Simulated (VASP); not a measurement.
# Ca3AsP (Pm-3m) in VASP: a series of runs, part 3 of 3

VASP 6.6.1.

### 4 Single point, PBE

Input file INCAR:

```
SYSTEM = Ca3AsP
PREC = Accurate ; ENCUT = 500
EDIFF = 1E-6 ; ISMEAR = 0
SIGMA = 0.1 ; LREAL = .False.
LASPH = .True. ; NELM = 120
ALGO = Normal ; ISIF = 2
LWAVE = .False. ; LCHARG = .True.
GGA = PE ; LELF = .True.
LVHAR = .True. ; NBANDS = 28
GGA_COMPAT = .False.
```

Input file KPOINTS:

```
Automatic mesh
0
Gamma
  1 1 1
  0 0 0
```

Input file POSCAR:

```
Ca3AsP
1.0
    5.3338990000      0.0000000000      0.0000000000
    0.0000000000      5.3338990000      0.0000000000
    0.0000000000      0.0000000000      5.3338990000
Ca P As
3 1 1
Direct
    0.0000000000      0.5000000000      0.5000000000
    0.5000000000      0.0000000000      0.5000000000
    0.5000000000      0.5000000000      0.0000000000
    0.5000000000      0.5000000000      0.5000000000
    0.0000000000      0.0000000000      0.0000000000
```

Potentials or basis: VASP PAW PBE potentials, release 64 (Ca_sv, P, As).

Command:

```console
$ cat potpaw_PBE.64/Ca_sv/POTCAR potpaw_PBE.64/P/POTCAR potpaw_PBE.64/As/POTCAR > POTCAR
$ mpirun -np 1 vasp_gam > vasp.out
```

OUTCAR:

```text
SYSTEM = Ca3AsP
   PREC = Accurate
   ENCUT = 500
   EDIFF = 1E-6
   ISMEAR = 0
   LREAL = .False.
   LASPH = .True.
   NELM = 120
   ISIF = 2
   GGA = PE

 ion  position               nearest neighbor table
   1  0.000  0.500  0.500-   4 2.67   4 2.67
   2  0.500  0.000  0.500-   4 2.67   4 2.67
   3  0.500  0.500  0.000-   4 2.67   4 2.67
   4  0.500  0.500  0.500-   1 2.67   2 2.67   3 2.67   3 2.67   2 2.67   1 2.67
   5  0.000  0.000  0.000-

  LATTYP: Found a simple cubic cell.
 ALAT       =     5.3338990000

  Lattice vectors:

 A1 = (   5.3338990000,   0.0000000000,   0.0000000000)
 A2 = (   0.0000000000,   5.3338990000,   0.0000000000)
 A3 = (   0.0000000000,   0.0000000000,   5.3338990000)

Analysis of symmetry for initial positions (statically):
=====================================================================
 Subroutine PRICEL returns:
 Original cell was already a primitive cell.

 Routine SETGRP: Setting up the symmetry group for a
 simple cubic supercell.

 Subroutine GETGRP returns: Found 48 space group operations
 (whereof 48 operations were pure point group operations)
 out of a pool of 48 trial point group operations.

The static configuration has the point symmetry O_h .

Analysis of symmetry for dynamics (positions and initial velocities):
=====================================================================
 Subroutine PRICEL returns:
 Original cell was already a primitive cell.

 Routine SETGRP: Setting up the symmetry group for a
 simple cubic supercell.

 Subroutine GETGRP returns: Found 48 space group operations
 (whereof 48 operations were pure point group operations)
 out of a pool of 48 trial point group operations.

The dynamic configuration has the point symmetry O_h .

 Subroutine INISYM returns: Found 48 space group operations
 (whereof 48 operations are pure point group operations),
 and found     1 'primitive' translations

----------------------------------------------------------------------------------------

                                     Primitive cell

  volume of cell :     151.7520

  direct lattice vectors                    reciprocal lattice vectors
     5.333899000  0.000000000  0.000000000     0.187480115  0.000000000  0.000000000
     0.000000000  5.333899000  0.000000000     0.000000000  0.187480115  0.000000000
     0.000000000  0.000000000  5.333899000     0.000000000  0.000000000  0.187480115

  length of vectors
     5.333899000  5.333899000  5.333899000     0.187480115  0.187480115  0.187480115

  position of ions in fractional coordinates (direct lattice)
     0.000000000  0.500000000  0.500000000
     0.500000000  0.000000000  0.500000000
     0.500000000  0.500000000  0.000000000
     0.500000000  0.500000000  0.500000000
     0.000000000  0.000000000  0.000000000

  ion indices of the primitive-cell ions
   primitive index   ion index
                 1           1
                 2           2
                 3           3
                 4           4
                 5           5

----------------------------------------------------------------------------------------

 KPOINTS: Automatic mesh

Automatic generation of k-mesh.
 Grid dimensions read from file:
 generate k-points for:    1    1    1

 Generating k-lattice:

  Cartesian coordinates                     Fractional coordinates (reciprocal lattice)
     0.187480115  0.000000000  0.000000000     1.000000000  0.000000000  0.000000000
     0.000000000  0.187480115  0.000000000     0.000000000  1.000000000  0.000000000
     0.000000000  0.000000000  0.187480115     0.000000000  0.000000000  1.000000000

  Length of vectors
     0.187480115  0.187480115  0.187480115

  Shift w.r.t. Gamma in fractional coordinates (k-lattice)
     0.000000000  0.000000000  0.000000000

 Subroutine IBZKPT returns following result:
 ===========================================

 Found      1 irreducible k-points:

 Following reciprocal coordinates:
            Coordinates               Weight
  0.000000  0.000000  0.000000      1.000000
   k-points           NKPTS =      1   k-points in BZ     NKDIM =      1   number of bands    NBANDS=     28
   number of dos      NEDOS =    301   number of ions     NIONS =      5
   total plane-waves  NPLWV =  64000
   dimension x,y,z NGX =    40 NGY =   40 NGZ =   40
   dimension x,y,z NGXF=    80 NGYF=   80 NGZF=   80
   ions per type =               3   1   1
   NGX,Y,Z   is equivalent  to a cutoff of  12.47, 12.47, 12.47 a.u.
   NGXF,Y,Z  is equivalent  to a cutoff of  24.93, 24.93, 24.93 a.u.
 SYSTEM =  Ca3AsP
   PREC   = accura    normal or accurate (medium, high low for compatibility)
   ISTART =      0    job   : 0-new  1-cont  2-samecut
   ICHARG =      2    charge: 1-file 2-atom 10-const
   ISPIN  =      1    spin polarized calculation?
   LNONCOLLINEAR =      F non collinear calculations
   LSORBIT =      F    spin-orbit coupling
   LASPH  =      T    aspherical Exc in radial PAW
   ENCUT  =  500.0 eV  36.75 Ry    6.06 a.u.   9.72  9.72  9.72*2*pi/ulx,y,z
   NELM   =    120;   NELMIN=  2; NELMDL= -5     # of ELM steps
   EDIFF  = 0.1E-05   stopping-criterion for ELM
   LREAL  =      F    real-space projection
   EDIFFG = 0.1E-04   stopping-criterion for IOM
   NSW    =      0    number of steps for IOM
   IBRION =     -1    ionic relax: 0-MD 1-quasi-New 2-CG
   NFREE  =      0    steps in history (QN), initial steepest desc. (CG)
   ISIF   =      2    stress and relaxation
   ISYM   =      2    0-nonsym 1-usesym 2-fastsym
   POTIM  = 0.5000    time-step for ionic-motion
   TEBEG  =    0.0;   TEEND  =   0.0 temperature during run
   PSTRESS=    0.0 pullay stress
   NELECT =      40.0000    total number of electrons
   NUPDOWN=      -1.0000    fix difference up-down
   EMIN   =  10.00;   EMAX   =-10.00  energy-range for DOS
   EFERMI =   0.00;   METHOD = LEGACY
   ISMEAR =     0;   SIGMA  =   0.10  broadening in eV -4-tet -1-fermi 0-gaus
   EFERMI_NEDOS =   21; number of points for ismear=-14 and -15
   IALGO  =     38    algorithm
   IMIX   =      4    mixing-type and parameters
     AMIX     =   0.40;   BMIX     =  1.00
     AMIX_MAG =   1.60;   BMIX_MAG =  1.00
  volume/ion in A,a.u.               =      30.35       204.81
  Fermi-wavevector in a.u.,A,eV,Ry     =   1.049663  1.983576 14.990806  1.101793
  Thomas-Fermi vector in A             =   2.184635
   LORBIT       =      0    0 simple, 1 ext, 2 COOP (PROOUT), +10 PAW based schemes
   GGA     = PE    functional components
   LHFCALC =     F    Hartree Fock is set to
   AEXX    =    0.0000 exact exchange contribution
   IVDW    =     0    specifies the selected vdW correction
   LEPSILON=     F    determine dielectric tensor
   LRPA    =     F    only Hartree local field effects (RPA)
 non-spin polarized calculation
 Gauss-broadening in eV      SIGMA  =   0.10
  energy-cutoff  :      500.00
  volume of cell :      151.75
 maximum number of plane-waves:      1944
 NGX is ok and might be reduce to    40
   NGX = 19   NGY = 19   NGZ = 19

 number of electron      39.9999982 magnetization

 Free energy of the ion-electron system (eV)
  ---------------------------------------------------
  ext. energy  EPLUGINS =         0.00000000
  ---------------------------------------------------
  free energy    TOTEN  =        -9.87355679 eV

  energy without entropy =       -9.71920749  energy(sigma->0) =       -9.79638214

 E-fermi :   3.0269     XC(G=0):  -8.4799

 val. band max:        2.9963971721   @ k =   0.0000   0.0000   0.0000
 cond. band min:       3.3564238348   @ k =   0.0000   0.0000   0.0000
 fundamental gap:      0.3600266627
 Fermi energy:         3.0268654307

 k-point     1 :       0.0000    0.0000    0.0000
  band No.  band energies     occupation
      1     -38.9565      2.00000
      2     -38.9324      2.00000
      3     -38.9324      2.00000
      4     -20.0330      2.00000
      5     -20.0330      2.00000
      6     -20.0330      2.00000
[... 20 lines left out ...]
     27       5.9563      0.00000
     28       5.9563      0.00000

------------------------ aborting loop because EDIFF is reached ----------------------------------------

  FORCE on cell =-STRESS in cart. coord.  units (eV):
  Direction    XX          YY          ZZ          XY          YZ          ZX
  --------------------------------------------------------------------------------------
  -------------------------------------------------------------------------------------
  Total       17.2835369     17.2835369     17.2835369      0.0000000      0.0000000      0.0000000
  in kB      182.4772973    182.4772973    182.4772973      0.0000000      0.0000000      0.0000000
  external PRESSURE =     182.4772973 kB  Pullay stress =       0.0000000 kB

 VOLUME and BASIS-vectors are now :
 -----------------------------------------------------------------------------
  energy-cutoff  :      500.00
  volume of cell :      151.75
      direct lattice vectors                 reciprocal lattice vectors
     5.333899000  0.000000000  0.000000000     0.187480115  0.000000000  0.000000000
     0.000000000  5.333899000  0.000000000     0.000000000  0.187480115  0.000000000
     0.000000000  0.000000000  5.333899000     0.000000000  0.000000000  0.187480115

 POSITION                                       TOTAL-FORCE (eV/Angst)
 -----------------------------------------------------------------------------------
      0.00000      2.66695      2.66695         0.000000      0.000000      0.000000
      2.66695      0.00000      2.66695         0.000000      0.000000      0.000000
      2.66695      2.66695      0.00000         0.000000      0.000000      0.000000
      2.66695      2.66695      2.66695         0.000000      0.000000      0.000000
      0.00000      0.00000      0.00000         0.000000      0.000000      0.000000
 -----------------------------------------------------------------------------------
    total drift:                               -0.000000     -0.000000     -0.000000

  FREE ENERGIE OF THE ION-ELECTRON SYSTEM (eV)
  ---------------------------------------------------
  free  energy   TOTEN  =        -9.8735567863 eV

  energy  without entropy=       -9.7192074920  energy(sigma->0) =       -9.79638214
```

stdout:

```text
POSCAR found type information on POSCAR CaP As
 POSCAR found :  3 types and       5 ions
 scaLAPACK will be used
 LDA part: xc-table for (Slater+PW92), standard interpolation
 POSCAR, INCAR and KPOINTS ok, starting setup
 FFT: planning ... GRIDC
 FFT: planning ... GRID_SOFT
 FFT: planning ... GRID
 WAVECAR not read
 entering main loop
```

Wall time 17 s (1 thread of Intel Xeon Platinum 8375C at 2.90GHz (Ice Lake), shared host); peak memory 0.23 GiB.

What came out:

```yaml
Free_energy: -9.8736 eV
Pressure: 18.2 GPa
Band_gap_on_the_k_mesh: zero (filled and empty bands touch)
```

Caveat: the k points lie up to 1.18 Å⁻¹ apart, too coarse for converged energies, forces and pressures; semilocal functionals underestimate gaps, and a narrow one can read as zero.

The gap in the log of VASP goes by the Fermi energy; the results here count the filled bands.